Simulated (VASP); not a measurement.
# SrFe2As2: how cutoff and mesh change the moments, part 2 of 2

How far do the magnetic moments of SrFe2As2 depend on cutoff and mesh? The starting structure is a measured crystal structure from the Crystallography Open Database. The reference starts from antiferromagnetic moments, in one pattern that fits into this cell.

VASP 6.6.1.

Results so far: reference 1.73 μB on Fe; a 5×5×5 mesh 1.76 μB on Fe.

### 4. Run with a 12×12×12 mesh

Level of this step: PBEsol, spin-polarised from an antiferromagnetic start; plane waves and PAW (Sr_sv, As, Fe) (VASP).

Against step 2 the input has a 12×12×12 mesh.

The input, INCAR:

```
SYSTEM = SrFe2As2
PREC = Accurate
ENCUT = 400
EDIFF = 1E-07
NELM = 200
ISMEAR = 1
SIGMA = 0.15
LREAL = .FALSE.
ALGO = Normal
GGA = PS
NBANDS = 26
ISPIN = 2
MAGMOM = 0 0 0 3.6 -3.6
LASPH = .TRUE.
LMAXMIX = 4
LORBIT = 11
LWAVE = .FALSE.
LCHARG = .FALSE.
KPAR = 8
```

The input, POSCAR:

```
SrFe2As2
1.0
    0.0000000000      2.7891500000      6.1482500000
    2.7587500000      0.0000000000      6.1482500000
    2.7587500000      2.7891500000      0.0000000000
Sr As Fe
1 2 2
Direct
    0.0000000000      0.0000000000      0.0000000000
    0.6388000000      0.6388000000      0.3612000000
    0.3612000000      0.3612000000      0.6388000000
    0.2500000000      0.2500000000      0.2500000000
    0.7500000000      0.7500000000      0.7500000000
```

The input, KPOINTS:

```
Automatic mesh
0
Gamma
12 12 12
0 0 0
```

PAW data sets: Sr_sv, As and Fe (PBE family, release 64).

On the command line:

```console
$ mpirun -np 8 vasp_std
```

The log of the run:

```text
[... set-up lines as in an earlier step ...]
 entering main loop
       N       E                     dE             d eps       ncg     rms          rms(c)
DAV:   1     0.242307117524E+03    0.24231E+03   -0.13130E+04 29120   0.113E+03
DAV:   2    -0.145250304929E+02   -0.25683E+03   -0.24642E+03 29160   0.302E+02
DAV:   3    -0.353026782222E+02   -0.20778E+02   -0.20153E+02 38228   0.932E+01
DAV:   4    -0.363394790817E+02   -0.10368E+01   -0.10279E+01 48474   0.201E+01
[...]
DAV:  17    -0.325848389497E+02   -0.42339E-05   -0.95833E-05 48044   0.120E-01    0.701E-03
DAV:  18    -0.325848394791E+02   -0.52940E-06   -0.89913E-06 35214   0.184E-02    0.644E-03
DAV:  19    -0.325848393900E+02    0.89142E-07   -0.41798E-07 30368   0.577E-03
   1 F= -.32584839E+02 E0= -.32586354E+02  d E =0.454451E-02  mag=     0.0000
```

Elapsed: 2.1 min, on 8 MPI ranks of Intel Xeon 6975P-C (Granite Rapids), shared host; peak memory 6.9 GiB; 17 min of CPU time.

OUTCAR, selected parts (step 4):

```text
  Total       -2.5848434     -3.2444713     -3.9337497      0.0000000      0.0000000      0.0000000
  in kB      -43.7702565    -54.9400175    -66.6118628      0.0000000      0.0000000      0.0000000
  external PRESSURE =     -55.1073789 kB  Pullay stress =       0.0000000 kB

 POSITION                                       TOTAL-FORCE (eV/Angst)
 -----------------------------------------------------------------------------------
      0.00000      0.00000      0.00000        -0.000000     -0.000000     -0.000000
      2.75875      2.78915      7.85500        -0.000000     -0.000000      1.055463
      2.75875      2.78915      4.44150        -0.000000     -0.000000     -1.055463
      1.37938      1.39457      3.07412         0.000000     -0.000000     -0.000000
      4.13813      4.18372      9.22237        -0.000000      0.000000     -0.000000
 -----------------------------------------------------------------------------------
    total drift:                                0.000000      0.000000      0.000000

  FREE ENERGIE OF THE ION-ELECTRON SYSTEM (eV)
  ---------------------------------------------------
  free  energy   TOTEN  =       -32.5848393900 eV

  energy  without entropy=      -32.5893838955  energy(sigma->0) =      -32.58635423

 magnetization (x)
# of ion       s       p       d       tot
------------------------------------------
    1        0.000   0.000   0.000   0.000
    2        0.000   0.000   0.000   0.000
    3        0.000   0.000   0.000   0.000
    4        0.021   0.035   1.672   1.729
    5       -0.021  -0.035  -1.672  -1.729
--------------------------------------------------
tot          0.000   0.000   0.000   0.000

[... 1 part as in an earlier step ...]

[... 2 further parts left out ...]
[key lines of the parts left out:]
E-fermi :   4.9633
```

A 12×12×12 mesh: the moments inside the Fe spheres have a mean size of 1.73 μB, and the cell carries 0.00 μB, with no gap.

### 5. Run with a cutoff of 550 eV

Against step 2 the input has ENCUT = 550.

INCAR: that of step 4 with these lines changed.

```diff
@@ -2,3 +2,3 @@
 PREC = Accurate
-ENCUT = 400
+ENCUT = 550
 EDIFF = 1E-07
```

POSCAR is that of step 4.

The input, KPOINTS:

```
Automatic mesh
0
Gamma
8 8 8
0 0 0
```

On the command line:

```console
$ mpirun -np 8 vasp_std
```

The log of the run:

```text
[... set-up lines as in an earlier step ...]
 entering main loop
       N       E                     dE             d eps       ncg     rms          rms(c)
DAV:   1     0.283171543331E+03    0.28317E+03   -0.16078E+04  9880   0.145E+03
DAV:   2    -0.957505359681E+01   -0.29275E+03   -0.28115E+03  9924   0.333E+02
DAV:   3    -0.350374941850E+02   -0.25462E+02   -0.24664E+02 12876   0.108E+02
DAV:   4    -0.363263250663E+02   -0.12888E+01   -0.12775E+01 16440   0.227E+01
[...]
DAV:  17    -0.325858393410E+02   -0.46569E-05   -0.96792E-05 16368   0.118E-01    0.683E-03
DAV:  18    -0.325858399667E+02   -0.62579E-06   -0.83470E-06 12102   0.180E-02    0.622E-03
DAV:  19    -0.325858400054E+02   -0.38699E-07   -0.42144E-07  9824   0.609E-03
   1 F= -.32585840E+02 E0= -.32587629E+02  d E =0.536729E-02  mag=     0.0000
```

Wall time 84 s (8 MPI ranks); peak memory 5.2 GiB; 11 min of CPU time.

From OUTCAR (step 5):

```text
  Total       -2.4919457     -3.1509481     -3.8512415      0.0000000      0.0000000      0.0000000
  in kB      -42.1971803    -53.3563482    -65.2147149      0.0000000      0.0000000      0.0000000
  external PRESSURE =     -53.5894145 kB  Pullay stress =       0.0000000 kB

 POSITION                                       TOTAL-FORCE (eV/Angst)
 -----------------------------------------------------------------------------------
      0.00000      0.00000      0.00000         0.000000      0.000000      0.000000
      2.75875      2.78915      7.85500         0.000000      0.000000      1.057043
      2.75875      2.78915      4.44150         0.000000      0.000000     -1.057043
      1.37938      1.39457      3.07412        -0.000000     -0.000000      0.000000
      4.13813      4.18372      9.22237         0.000000      0.000000      0.000000
 -----------------------------------------------------------------------------------
    total drift:                                0.000000      0.000000      0.000000

  FREE ENERGIE OF THE ION-ELECTRON SYSTEM (eV)
  ---------------------------------------------------
  free  energy   TOTEN  =       -32.5858400054 eV

  energy  without entropy=      -32.5912072943  energy(sigma->0) =      -32.58762910

[... 2 parts as in an earlier step ...]

[... 2 further parts left out ...]
[key lines of the parts left out:]
E-fermi :   4.9615
```

A cutoff of 550 eV: the moments inside the Fe spheres have a mean size of 1.73 μB, and the cell carries 0.00 μB, with no gap.

### 6. All runs side by side

| run | mean size of the moment on Fe (μB) | cell (μB) | gap on the mesh (eV) | core minutes |
| --- | --- | --- | --- | --- |
| reference | 1.73 | 0.0 | none | 6.8 |
| a 5×5×5 mesh | 1.76 | 0.0 | none | 3.2 |
| a 12×12×12 mesh | 1.73 | 0.0 | none | 17.2 |
| a cutoff of 550 eV | 1.73 | 0.0 | none | 11.2 |

Core minutes are wall time times ranks of the run shown, on a shared host.

### 7. Outcome

* mean size of the moment on Fe, reference: 1.73 μB
* mean size of the moment on Fe, a 5×5×5 mesh: 1.76 μB
* mean size of the moment on Fe, a 12×12×12 mesh: 1.73 μB
* mean size of the moment on Fe, a cutoff of 550 eV: 1.73 μB

The Fe moment is 1.73 μB in the reference and moves most with a 5×5×5 mesh, by +0.027 μB. On finer settings it changes by -0.001 μB with a 12×12×12 mesh and +0.000 μB with a cutoff of 550 eV. The functional and the magnetic order aren't tested here. Further runs on this material are not shown.

[Lines on the potential files, build, host, timing and source positions are cut from VASP's logs without a mark.]

[Logs are printed without paths, hosts, clocks, repeated set-up lines and the standing remarks that a program may print on its own settings, such as how far it seeks lower states.]

[Hosts, paths, dates, database ids (printed as entryN), source tags and the programs' standing remarks are cut or masked in the printed files.]
